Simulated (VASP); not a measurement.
# MnRh (Pm-3m) in VASP: further runs, part 2 of 2

VASP 6.6.1. The steps go on from the part before.

### Step 3. Single point, PBEsol, collinear spin, ferromagnetic start

Contents of INCAR:

```
PREC = Accurate
ENCUT = 520
EDIFF = 1E-6
ISMEAR = 0
SIGMA = 0.15
LREAL = False
LASPH = True
NELM = 150
ALGO = Fast
ISIF = 2
LWAVE = False
LCHARG = False
ISPIN = 2
MAGMOM = 3.15 0.9
LORBIT = 11
NUPDOWN = 4.05
LMAXMIX = 4
GGA = PS
NBANDS = 25
```

Contents of KPOINTS:

```
Automatic mesh
0
Gamma
  16 16 16
```

Contents of POSCAR:

```
MnRh
1.0
    2.7143271330      0.0000000000      0.0000000000
    0.0000000000      2.7143271330      0.0000000000
    0.0000000000      0.0000000000      2.7143271330
Mn Rh
1 1
Direct
    0.0000000000      0.0000000000      0.0000000000
    0.5000000000      0.5000000000      0.5000000000
```

Potentials or basis: VASP PAW PBE potentials, release 64 (Mn_pv, Rh_pv).

Started as:

```bash
cat potpaw_PBE.64/Mn_pv/POTCAR potpaw_PBE.64/Rh_pv/POTCAR > POTCAR
mpirun -np 1 vasp_std > vasp.out
```

OUTCAR:

```text
PREC = Accurate
   ENCUT = 520
   EDIFF = 1E-6
   ISMEAR = 0
   LREAL = False
   LASPH = True
   NELM = 150
   ISIF = 2
   ISPIN = 2
   LORBIT = 11
   NUPDOWN = 4.05
   GGA = PS

 ion  position               nearest neighbor table
   1  0.000  0.000  0.000-   2 2.35   2 2.35   2 2.35   2 2.35   2 2.35   2 2.35   2 2.35   2 2.35

   2  0.500  0.500  0.500-   1 2.35   1 2.35   1 2.35   1 2.35   1 2.35   1 2.35   1 2.35   1 2.35

  LATTYP: Found a simple cubic cell.
 ALAT       =     2.7143271330

  Lattice vectors:

 A1 = (   2.7143271330,   0.0000000000,   0.0000000000)
 A2 = (   0.0000000000,   2.7143271330,   0.0000000000)
 A3 = (   0.0000000000,   0.0000000000,   2.7143271330)

Analysis of symmetry for initial positions (statically):
=====================================================================
 Subroutine PRICEL returns:
 Original cell was already a primitive cell.

 Routine SETGRP: Setting up the symmetry group for a
 simple cubic supercell.

 Subroutine GETGRP returns: Found 48 space group operations
 (whereof 48 operations were pure point group operations)
 out of a pool of 48 trial point group operations.

The static configuration has the point symmetry O_h .

Analysis of symmetry for dynamics (positions and initial velocities):
=====================================================================
 Subroutine PRICEL returns:
 Original cell was already a primitive cell.

 Routine SETGRP: Setting up the symmetry group for a
 simple cubic supercell.

 Subroutine GETGRP returns: Found 48 space group operations
 (whereof 48 operations were pure point group operations)
 out of a pool of 48 trial point group operations.

The dynamic configuration has the point symmetry O_h .

Analysis of structural, dynamic, and magnetic symmetry:
=====================================================================
[... 152 lines left out ...]
  ---------------------------------------------------
  ext. energy  EPLUGINS =         0.00000000
  ---------------------------------------------------
  free energy    TOTEN  =       -15.99766579 eV

  energy without entropy =      -15.98496552  energy(sigma->0) =      -15.99131566

 E-fermi :  14.7071     XC(G=0): -15.4573

 val. band max:       15.8091278430   @ k =   0.2500   0.0625   0.0625
 cond. band min:      14.7448090845   @ k =   0.5000   0.4375   0.1875
 fundamental gap:     -1.0643187584
 Fermi energy:        15.8105092330

 spin component 1

 k-point     1 :       0.0000    0.0000    0.0000
  band No.  band energies     occupation
      1     -34.2460      1.00000
      2     -34.2460      1.00000
      3     -34.2460      1.00000
      4     -31.9993      1.00000
      5     -31.9993      1.00000
      6     -31.9993      1.00000
[... 661 lines left out ...]
     24      37.1220      0.00000
     25      38.6239      0.00000

 [... further k-points ...]

 spin component 2

 k-point     1 :       0.0000    0.0000    0.0000
  band No.  band energies     occupation
      1     -31.7234      1.00000
      2     -31.7234      1.00000
      3     -31.7234      1.00000
      4     -30.5458      1.00000
      5     -30.5458      1.00000
      6     -30.5458      1.00000
[... 661 lines left out ...]
     24      37.9713      0.00000
     25      39.5440      0.00000

 [... further k-points ...]

------------------------ aborting loop because EDIFF is reached ----------------------------------------

  FORCE on cell =-STRESS in cart. coord.  units (eV):
  Direction    XX          YY          ZZ          XY          YZ          ZX
  --------------------------------------------------------------------------------------
  -------------------------------------------------------------------------------------
  Total       15.7829409     15.7829409     15.7829409     -0.0000000      0.0000000      0.0000000
  in kB     1264.4799501   1264.4799501   1264.4799501     -0.0000000      0.0000000      0.0000000
  external PRESSURE =    1264.4799501 kB  Pullay stress =       0.0000000 kB

 VOLUME and BASIS-vectors are now :
 -----------------------------------------------------------------------------
  energy-cutoff  :      520.00
  volume of cell :       20.00
      direct lattice vectors                 reciprocal lattice vectors
     2.714327133  0.000000000  0.000000000     0.368415431  0.000000000  0.000000000
     0.000000000  2.714327133  0.000000000     0.000000000  0.368415431  0.000000000
     0.000000000  0.000000000  2.714327133     0.000000000  0.000000000  0.368415431

 POSITION                                       TOTAL-FORCE (eV/Angst)
 -----------------------------------------------------------------------------------
      0.00000      0.00000      0.00000         0.000000      0.000000      0.000000
      1.35716      1.35716      1.35716         0.000000      0.000000      0.000000
 -----------------------------------------------------------------------------------
    total drift:                               -0.000000      0.000000     -0.000000

  FREE ENERGIE OF THE ION-ELECTRON SYSTEM (eV)
  ---------------------------------------------------
  free  energy   TOTEN  =       -15.9976657927 eV

  energy  without entropy=      -15.9849655208  energy(sigma->0) =      -15.99131566

 total charge

# of ion       s       p       d       tot
------------------------------------------
    1        0.478   6.512   5.300  12.290
    2        0.545   6.499   7.439  14.483
--------------------------------------------------
tot          1.023  13.011  12.739  26.773

 magnetization (x)

# of ion       s       p       d       tot
------------------------------------------
    1        0.016   0.040   3.052   3.108
    2       -0.003   0.023   0.809   0.829
--------------------------------------------------
tot          0.013   0.063   3.861   3.937
```

stdout:

```text
POSCAR found type information on POSCAR MnRh
 POSCAR found :  2 types and       2 ions
 scaLAPACK will be used
 -----------------------------------------------------------------------------
|                                                                             |
|                                                                             |
|     You enforced a specific xc type in the INCAR file but a different       |
|     I HOPE YOU KNOW WHAT YOU ARE DOING!                                     |
|                                                                             |
 -----------------------------------------------------------------------------

 LDA part: xc-table for (Slater+PW92), standard interpolation
 POSCAR, INCAR and KPOINTS ok, starting setup
 FFT: planning ... GRIDC
 FFT: planning ... GRID_SOFT
 FFT: planning ... GRID
 WAVECAR not read
 entering main loop
```

Wall time 53 s (1 thread of Intel Xeon 6975P-C (Granite Rapids), shared host); peak memory 0.23 GiB.

What came out:

```yaml
Free_energy: -15.9977 eV
Pressure: 126.4 GPa
Net_moment: 4.05 μB per cell
Site_moments: Mn +3.11; Rh +0.83 μB
Valence_electrons_inside_the_program's_atomic_spheres: Mn 12.29; Rh 14.48
```

Caveat: the PAW data sets were made with another functional, which shifts forces and pressure a little; the total moment is fixed, so each spin has its own Fermi level.
